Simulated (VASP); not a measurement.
# BeTl with RPBE: from relaxation to properties

Aim: relax BeTl, then compute properties on the relaxed cell. The steps: full relaxation (RPBE), second relaxation, density, ELF and potential (RPBE), band structure (RPBE), density of states (RPBE), core-level energies (RPBE) and vibrations at Γ (RPBE). The cell is invented: it takes the structure of a Materials Project entry for TlHg (space group 166 there), with some of its atoms replaced by other elements, volume scaled by an estimate. It may not be a known or stable phase. Left out of this account: 1 further run (elastic: elastic constants of a metal on too coarse a mesh). The atoms of the start are displaced at random from the sites of a R-3m cell.

Program: VASP 6.6.1. Level of theory: RPBE; plane waves and PAW (Tl_d, Be); invented cell. Results are calculated unless marked as measured.

This is a report of a sequence of runs, with most program output left out.

## 1. Starting point

Before any relaxation, the start is as follows. It takes space group P1 (No. 1, triclinic). Conventional cell: a = 3.094 Å, b = 3.094 Å, c = 5.140 Å, α = 72.49°, β = 72.49°, γ = 60.00°. Nearest to Tl lie 6 Be at 2.98 to 3.02 Å and 6 Tl at 3.09 Å. Nearest to Be lie 6 Tl at 2.98 to 3.02 Å. It derives from TlHg. it takes the structure of a Materials Project entry for TlHg (space group 166 there), with some of its atoms replaced by other elements, volume scaled by an estimate. Farther neighbours are not listed.

Coordinates:

```
Tl Be
1.0
     1.54692    0.89311    4.81984
    -1.54692    0.89311    4.81984
     0.00000   -1.78623    4.81984
Tl Be
1 1
Direct
  0.50610 0.49741 0.49950
  0.99591 0.99749 0.00723
```

## 2. Full relaxation (RPBE)

The start need not lie at this functional's minimum. ISIF = 3 frees volume, shape and positions, and EDIFFG sets the threshold on forces and stress at which the search stops. RPBE by itself binds more weakly than PBE and expands cells.

Contents of INCAR:

```
SYSTEM = BeTl
PREC = Accurate
ENCUT = 400
EDIFF = 1E-06
NELM = 100
ISMEAR = -1
SIGMA = 0.05
LREAL = .FALSE.
ALGO = Normal
GGA = RP
LORBIT = 11
LWAVE = .FALSE.
LCHARG = .FALSE.
IBRION = 2
NSW = 60
ISIF = 3
EDIFFG = -0.01
```

Contents of POSCAR:

```
BeTl
1.0
    1.5469200000      0.8931150000      4.8198360000
   -1.5469200000      0.8931150000      4.8198360000
    0.0000000000     -1.7862300000      4.8198360000
Tl Be
1 1
Direct
    0.5061000000      0.4974100000      0.4995000000
   -0.0040890000     -0.0025070000      0.0072340000
```

Contents of KPOINTS:

```
Automatic mesh
0
Gamma
10 10 10
0 0 0
```

Potentials, in the order of the species: Tl_d and Be (PBE family, release 64).

Launch:

```bash
> mpirun -np 1 vasp_std
```

Run time: 20 min. Hardware: 1 MPI rank of Intel Xeon 6975P-C (Granite Rapids), shared host; peak memory 0.37 GiB.

This run has no spin polarisation. Its electron count is odd, so without a moment it is a metal by construction. The PAW data sets were made with PBE, which is usual practice but a small mismatch for other functionals.

The steps of the relaxation:

```csv
step,energy less that of the first step (eV),largest force (eV/Å),pressure (GPa),volume (Å³)
1,0.0000,0.0207,1.60,39.95
2,-0.1109,0.0159,-1.17,41.06
3,-0.2471,0.0128,-4.13,42.96
4,-0.2428,0.0233,-4.39,45.40
5,-0.2724,0.0126,-4.56,44.14
6,-0.3466,0.0253,-2.64,41.65
7,-0.3522,0.0296,-1.93,40.95
8,-0.3668,0.0282,-1.00,39.91
9,-0.3709,0.0268,-0.25,39.15
10,-0.3713,0.0262,0.07,38.86
11,-0.3713,0.0263,0.00,38.90
12,-0.3713,0.0228,0.01,38.91
13,-0.3715,0.0132,-0.03,38.94
14,-0.3715,0.0086,-0.11,38.99
15,-0.3716,0.0047,-0.08,38.97
16,-0.3716,0.0013,0.05,38.83
```

```csv
cell as run,before,after,change
a (Å),5.140,4.283,-16.7 %
b (Å),5.140,4.284,-16.7 %
c (Å),5.140,4.283,-16.7 %
α (°),35.03,47.30,+35.0 %
β (°),35.03,47.32,+35.1 %
γ (°),35.03,47.30,+35.0 %
volume (Å³/atom),19.98,19.41,-2.8 %
```

The atoms that moved most (Å, as changes of fractional coordinates times the final cell):

```csv
atom,dx,dy,dz,length
Tl1,-0.009,-0.013,-0.005,0.016
Be2,0.009,0.013,0.005,0.016
```

Final coordinates:

```cif
data_structure
_symmetry_space_group_name_H-M 'P 1'
_symmetry_Int_Tables_number 1
_cell_length_a 4.2830
_cell_length_b 4.2836
_cell_length_c 4.2830
_cell_angle_alpha 47.302
_cell_angle_beta 47.317
_cell_angle_gamma 47.302
_cell_volume 38.83
loop_
_atom_site_label
_atom_site_type_symbol
_atom_site_fract_x
_atom_site_fract_y
_atom_site_fract_z
_atom_site_occupancy
Tl1 Tl 0.50088 0.49745 0.50346 1
Be2 Be 0.00113 0.99745 0.00328 1
```

This step gave:

* electrons: 15
* bands: 11
* irreducible k-points: 504
* symmetry operations: 1
* free energy (TOTEN): -3.777 eV
* energy at zero smearing: -3.774 eV
* Fermi energy: 6.214 eV
* pressure: 0.04539 GPa
* metallic: yes
* SCF cycles over all ionic steps: 108

It ends with a largest force of 0.001 eV/Å and a pressure of 0.05 GPa.

## 3. Second relaxation

A relaxation keeps the plane waves of the cell it began with, so it is repeated from the new cell, on a basis made for it. The mesh changes with the cell too.

INCAR is that of step 2.

Contents of POSCAR:

```
BeTl
1.0
    1.7183062800      0.9920645900      3.7958474300
   -1.7183062800      0.9920645900      3.7958474300
    0.0000000000     -1.9841291800      3.7958474300
Tl Be
1 1
Direct
    0.0000000000      0.0000000000      0.0000000000
    0.5000000000      0.5000000000      0.5000000000
```

Contents of KPOINTS:

```
Automatic mesh
0
Gamma
9 9 9
0 0 0
```

The cell reached was symmetrised within 0.01 Å before this step, which raises the operations from 1 to 12, which the run then keeps.

Launch:

```bash
> mpirun -np 1 vasp_std
```

The job ended after 41 s (1 MPI rank; peak memory 0.18 GiB).

The k-mesh is coarse for a metal. The run keeps the 12 symmetry operations of its start, so it cannot find a distortion of lower symmetry.

Relaxation path:

```csv
step,energy less that of the first step (eV),largest force (eV/Å),pressure (GPa),volume (Å³)
1,0.0000,0.0000,0.22,38.82
2,-0.0004,0.0000,0.03,38.97
3,-0.0005,0.0000,-0.12,39.07
4,-0.0006,0.0000,-0.13,39.09
5,-0.0006,0.0000,-0.19,39.13
6,-0.0006,0.0000,-0.18,39.10
7,-0.0007,0.0000,-0.01,39.03
```

```csv
"conventional cell, symmetrised",before,after,change
a (Å),3.437,3.431,-0.2 %
b (Å),3.437,3.431,-0.2 %
c (Å),11.388,11.484,+0.8 %
volume (Å³/atom),19.41,19.51,+0.5 %
```

Final coordinates:

```
Tl Be
1.0
     1.71558    0.99049    3.82793
    -1.71558    0.99049    3.82793
     0.00000   -1.98098    3.82793
Tl Be
1 1
Direct
  0.00000 0.00000 0.00000
  0.50000 0.50000 0.50000
```

Numbers from this step:

```
irreducible k-points            : 85
symmetry operations             : 12
free energy (TOTEN)             : -3.778 eV
Fermi energy                    : 6.239 eV
pressure                        : -0.01257 GPa
SCF cycles over all ionic steps : 41
```

It ends with forces that vanish by symmetry and a pressure of -0.01 GPa.

## 4. Density, ELF and potential (RPBE)

A single point on the relaxed cell gives a clean self-consistent state, with density, ELF and potential written out.

Edit INCAR of step 3 so:

```diff
@@ -12,6 +12,5 @@
 LWAVE = .FALSE.
-LCHARG = .FALSE.
-IBRION = 2
-NSW = 60
-ISIF = 3
-EDIFFG = -0.01
+LCHARG = .TRUE.
+ISIF = 2
+LELF = .TRUE.
+LVHAR = .TRUE.
```

Contents of POSCAR:

```
BeTl
1.0
    1.7155791945      0.9904901065      3.8279336988
   -1.7155791945      0.9904901065      3.8279336988
    0.0000000000     -1.9809802129      3.8279336988
Tl Be
1 1
Direct
    0.0000000000      0.0000000000      0.0000000000
    0.5000000000      0.5000000000      0.5000000000
```

KPOINTS is that of step 3.

Launch:

```bash
> mpirun -np 1 vasp_std
```

The job ended after 12 s (1 MPI rank; peak memory 0.17 GiB).

This step gave:

* SCF cycles: 11
* pressure: -0.07781 GPa

Valence electrons inside each PAW sphere by angular momentum. Sphere charges, by row:

```csv
atom,s (e),p (e),d (e),tot (e)
Tl1,1.089,0.597,9.62,11.31
Be2,0.4,0.371,0,0.771
```

Electrostatic potential energy in the ac plane at fractional y = 0.000, with atoms of Tl within 0.2 Å of it. With pseudopotentials it is smooth inside the atoms' cores, unlike the true potential.

Ten even steps from '_' (-79 eV) to '@' (3 eV), each cell a mean:
```
____..++%%@@@@@@@@@@@@%%==..
..__..--##@@@@@@@@@@@@@@##==
++----==**@@@@@@@@@@@@@@@@%%
@@%%****##@@@@@@@@@@@@@@@@@@
@@@@@@@@@@@@@@@@@@@@@@@@@@@@
@@@@@@@@@@@@@@@@@@@@@@@@@@@@
@@@@@@@@@@@@@@@@@@@@@@@@@@@@
@@@@@@@@@@@@@@@@@@@@@@@@@@@@
@@@@@@@@@@@@@@@@@@@@%%##%%@@
%%@@@@@@@@@@@@@@@@%%**==++**
==##@@@@@@@@@@@@@@%%++::..::
__--##@@@@@@@@@@@@@@**--____
____==##@@@@@@@@@@@@%%++..__
```
Columns run along a (4.3 Å; values clipped at the 3rd and 97th percentile), rows up along c (4.3 Å). Atoms in or near the plane, at fractional coordinates: Tl at (0.00, 0.00).

ELF in the ac plane at fractional y = 0.000, with atoms of Tl within 0.2 Å of it. It is the smooth field of the valence electrons, not physical close to the nuclei.

Ten even steps from '0' (0.04) to '9' (0.43), each cell a mean:
```
00288765677972
31279765567898
97689766556788
89999755555677
77777544455566
66665433345555
55555433355666
66555444456777
77655545579988
87765556689889
79876556789523
16987656779500
51797765678820
```
Columns run along a (4.3 Å), rows up along c (4.3 Å). Atoms in or near the plane, at fractional coordinates: Tl at (0.00, 0.00).

Valence density in the ac plane at fractional y = 0.000, with atoms of Tl within 0.2 Å of it. It is the smooth field of the valence electrons, not physical close to the nuclei.

Ten even steps from '0' (0.1 e/Å³) to '9' (6.8 e/Å³), each cell a mean:
```
98520000000025
56521000000002
13321000000000
00110000000000
00000000000000
00000000000000
00000000000000
00000000000000
00000000000000
00000000001221
21000000001354
63100000001368
96200000000259
```
Columns run along a (4.3 Å), rows up along c (4.3 Å). Atoms in or near the plane, at fractional coordinates: Tl at (0.00, 0.00).

In this run the pressure is -0.08 GPa, small enough to go on.

## 5. Band structure (RPBE)

The mesh alone shows little of the dispersion and can miss band extrema, so KPOINTS_OPT adds a path through the symmetry points after the self-consistent cycle.

Edit INCAR of step 4 so:

```diff
@@ -12,5 +12,2 @@
 LWAVE = .FALSE.
-LCHARG = .TRUE.
-ISIF = 2
-LELF = .TRUE.
-LVHAR = .TRUE.
+LCHARG = .FALSE.
```

POSCAR is that of step 4.

KPOINTS is that of step 4.

Contents of KPOINTS_OPT:

```
Line mode
16
Line-mode
Reciprocal
  0.00000000   0.00000000   0.00000000 GAMMA
  0.50000000   0.00000000   0.00000000 L

  0.50000000   0.00000000   0.00000000 L
  0.50000000   0.21130215  -0.21130215 B1

  0.78869785   0.50000000   0.21130215 B
  0.50000000   0.50000000   0.50000000 Z

  0.50000000   0.50000000   0.50000000 Z
  0.00000000   0.00000000   0.00000000 GAMMA

  0.00000000   0.00000000   0.00000000 GAMMA
  0.35565107   0.00000000  -0.35565107 X

  0.64434893   0.35565107   0.00000000 Q
  0.50000000   0.50000000   0.00000000 F

  0.50000000   0.50000000   0.00000000 F
  0.64434893   0.64434893   0.21130215 P1

  0.64434893   0.64434893   0.21130215 P1
  0.50000000   0.50000000   0.50000000 Z

  0.50000000   0.00000000   0.00000000 L
  0.78869785   0.35565107   0.35565107 P
```

Launch:

```bash
> mpirun -np 1 vasp_std
```

Wall time 22 s (1 MPI rank); peak memory 0.19 GiB.

Spin-orbit coupling is off here; with elements this heavy it splits and shifts levels by tenths of an eV or more.

The electronic bands at the labelled points (eV, zero at the Fermi level; # counts the bands kept):

```csv
point,#1,#2,#3,#4
Γ,-10.14,-0.48,2.91,4.91
0.47 of the way,-9.10,-0.17,1.60,4.02
L,-5.93,-4.27,2.46,2.53
0.47 of the way,-5.56,-3.64,1.44,1.59
B1,-4.77,-2.03,-1.85,-1.38
jump to B,-4.77,-2.03,-1.85,-1.38
0.53 of the way,-7.52,-4.75,1.83,2.38
Z,-8.42,-5.80,5.82,5.82
0.53 of the way,-9.61,-3.23,5.23,5.23
Γ,-10.14,-0.48,2.91,4.91
0.53 of the way,-8.15,0.30,0.70,3.17
X,-4.78,-2.31,-1.96,0.09
jump to Q,-4.78,-2.31,-1.96,0.09
0.47 of the way,-4.90,-3.21,-0.95,-0.17
F,-5.04,-3.60,-1.38,1.05
0.47 of the way,-5.09,-3.50,-1.85,1.70
P1,-5.35,-3.18,-2.55,2.38
0.47 of the way,-7.54,-4.78,1.23,3.71
Z,-8.42,-5.80,5.82,5.82
jump to L,-5.93,-4.27,2.46,2.53
0.47 of the way,-5.75,-3.98,-0.38,3.48
P,-5.35,-3.18,-2.55,2.38
```

Of the projections kept (Tl, Be), the largest for each band there; the rest of the weight can lie on other orbitals:

```csv
point,#1,#2,#3,#4
Γ,Tl 0.80,Be 0.51,Tl 0.54,Be 0.84
L,Tl 0.90,Tl 0.51,Tl 0.81,Be 0.64
B1,Tl 0.95,Tl 0.67,Tl 0.54,Be 0.61
B,Tl 0.95,Tl 0.67,Tl 0.54,Be 0.61
Z,Tl 0.92,Be 0.62,Be 0.89,Be 0.89
Γ,Tl 0.80,Be 0.51,Tl 0.54,Be 0.84
```

There is no gap at this level.

## 6. Density of states (RPBE)

Here the states are counted by energy and projected on the atoms. The mesh is finer than in the run before.

Edit INCAR of step 5 so:

```diff
@@ -5,3 +5,3 @@
 NELM = 100
-ISMEAR = -1
+ISMEAR = -5
 SIGMA = 0.05
@@ -13 +13,2 @@
 LCHARG = .FALSE.
+NEDOS = 2001
```

POSCAR is that of step 5.

Contents of KPOINTS:

```
Automatic mesh
0
Gamma
14 14 14
0 0 0
```

Launch:

```bash
> mpirun -np 1 vasp_std
```

It took 34 s on 1 MPI rank; peak memory 0.23 GiB.

With tetrahedra the forces and stress of a metal are not exact derivatives of the energy.

This step gave:

```yaml
irreducible_k_points: 288
free_energy_toten: -3.776 eV
fermi_energy: 6.236 eV
pressure: -0.1215 GPa
dos_at_the_fermi_level: 0.8104 states/eV/cell
```

The density of states has structure finer than the step of the table below, so its rows give means over 0.5 eV, whole bins alone (the curve runs from -12.0 to 3.58 eV). Peaks (eV: height): total -11.69: 19.9, -11.60: 29.7, -11.48: 17.9, -11.40: 21.6; Tl d -11.69: 18.6, -11.60: 27.9, -11.48: 17.1, -11.40: 20.7.

States under -12.0 eV and over 3.6 eV are left out. The density of states by energy, zero at the Fermi level; means over each step; values in states/eV/cell:

```csv
energy (eV),total,Tl d
-11.5,15.9,15.1
-11.0,2.23,2.16
-10.5,0,0
-10.0,0.0758,5.4e-4
-9.5,0.200,0.00234
-9.0,0.277,0.00493
-8.5,0.367,0.00909
-8.0,0.402,0.0102
-7.5,0.404,0.0104
-7.0,0.414,0.0116
-6.5,0.443,0.0137
-6.0,0.545,0.0191
-5.5,0.584,0.0176
-5.0,0.437,0.0106
-4.5,0.136,0.00349
-4.0,0.244,0.00592
-3.5,0.455,0.0106
-3.0,0.771,0.0181
-2.5,0.823,0.0204
-2.0,0.627,0.0158
-1.5,0.769,0.0214
-1.0,0.795,0.0239
-0.5,0.828,0.0268
0.0,0.808,0.0291
0.5,0.710,0.0295
1.0,0.726,0.0333
1.5,0.752,0.0352
2.0,0.898,0.0450
2.5,0.978,0.0550
3.0,1.15,0.0690
```

The finer mesh and the other smearing move the Fermi level by -0.00 eV from the 9×9×9 run, a small shift, which tests the Fermi level alone.

## 7. Core-level energies (RPBE)

ICORELEVEL = 1 prints the core eigenvalues in the potential of the ground state.

Edit INCAR of step 6 so:

```diff
@@ -5,3 +5,3 @@
 NELM = 100
-ISMEAR = -5
+ISMEAR = -1
 SIGMA = 0.05
@@ -13,2 +13,2 @@
 LCHARG = .FALSE.
-NEDOS = 2001
+ICORELEVEL = 1
```

POSCAR is that of step 6.

Contents of KPOINTS:

```
Automatic mesh
0
Gamma
9 9 9
0 0 0
```

Launch:

```bash
> mpirun -np 1 vasp_std
```

Elapsed: 11 s, on 1 MPI rank; peak memory 0.17 GiB.

These are scalar-relativistic Kohn-Sham levels of the ground state, with no core hole, so they are not binding energies.

Numbers from this step:

- irreducible k-points: 85
- free energy (TOTEN): -3.778 eV
- Fermi energy: 6.239 eV
- pressure: -0.07781 GPa

Kohn-Sham core levels. Core levels, by row:

```csv
atom,shell,level below the Fermi level (eV)
Tl1,1s,85590
Tl1,2s,15233
Tl1,2p,13097
Tl1,3s,3633
Tl1,3p,3019
Tl1,3d,2383
Tl1,4s,807.8
Tl1,4p,606.5
Tl1,4d,370.8
Tl1,4f,110
Tl1,5s,126.9
Tl1,5p,72.02
Be2,1s,102
```

## 8. Vibrations at Γ (RPBE)

Zone-centre modes test whether the atoms sit at a minimum within this cell. IBRION = 8 takes the force constants from linear response, which needs tightly converged orbitals.

Edit INCAR of step 7 so:

```diff
@@ -3,3 +3,3 @@
 ENCUT = 400
-EDIFF = 1E-06
+EDIFF = 1E-08
 NELM = 100
@@ -13,2 +13,3 @@
 LCHARG = .FALSE.
-ICORELEVEL = 1
+IBRION = 8
+ISIF = 2
```

POSCAR is that of step 7.

KPOINTS is that of step 7.

Launch:

```bash
> mpirun -np 1 vasp_std
```

Run time: 1.9 min. Hardware: 1 MPI rank; peak memory 0.32 GiB.

Energies printed during the response cycles are not total energies of the cell.

Numbers from this step:

- pressure of the cell: -0.05450 GPa
- largest force of the cell: 0 eV/Å

The modes at Γ (shares of kinetic energy by element, %):

```csv
mode,frequency (cm⁻¹),symmetry,Tl %,Be %
1,-0.3,acoustic,96,4
2,-0.3,acoustic,96,4
3,-0.1,acoustic,96,4
4,184.3,Eu,4,96
5,184.3,Eu,4,96
6,362.2,A2u,4,96
```

Displacements in mode 4 (184.3 cm⁻¹), the largest set to 1:
```
Tl1  0.00 -0.04  0.00
Be2  0.00  1.00  0.00
```

Displacements in mode 6 (362.2 cm⁻¹), the largest set to 1:
```
Tl1  0.00  0.00 -0.04
Be2  0.00  0.00  1.00
```

The three acoustic modes lie within 0.3 cm⁻¹ of zero, and all others are real. By the characters of their eigenvectors the optical modes sort into (cm⁻¹) infrared active: Eu 184, A2u 362.

## 9. Outcome

| Quantity | Value |
| --- | --- |
| relaxed volume | 19.51 Å³/atom |
| relaxed conventional cell a, b, c | 3.431, 3.431, 11.484 Å; angles 90.0, 90.0, 120.0° |
| space group after relaxing, within 0.02 Å | R-3m (No. 166) |
| band gap | none, a metal |
| DOS at the Fermi level | 0.810 states/eV/cell |
| shallowest level of the frozen cores | Tl1 5p, 72.0 eV deep |
| highest zone-centre mode | 362 cm⁻¹ |

**Reading.** With RPBE, BeTl relaxes to 19.51 Å³/atom in space group R-3m and comes out as a metal. Band structure (RPBE): Of the bands kept, 3 cross the Fermi level on this path. Vibrations at Γ (RPBE): The highest mode in this list at Γ, 362.2 cm⁻¹, is mostly motion of Be (96 % of the kinetic energy). Spin-orbit coupling is left out, and with elements this heavy it would split and shift bands near the Fermi level. The k-sampling is coarse for a metal, so the Fermi level, pressures and the shape of the cell carry errors. With an odd electron count and no spin the cell is a metal by construction. Modes at Γ alone can't show that the crystal is stable at other wave vectors. No search among competing phases was made. All values are for a static lattice at zero temperature.

[Lines on the potential files, build, host, timing and source positions are cut from VASP's logs without a mark.]

[Logs are printed without paths, hosts, clocks, repeated set-up lines and the standing remarks that a program may print on its own settings, such as how far it seeks lower states.]

[Hosts, paths, dates, database ids (printed as entryN), source tags and the programs' standing remarks are cut or masked in the printed files.]

[A measured line is paired with the nearest computed mode of its activity, which favours agreement.]

[In band tables of VASP the shares of atoms and orbitals are scaled to a sum of 1 inside the atoms' spheres.]
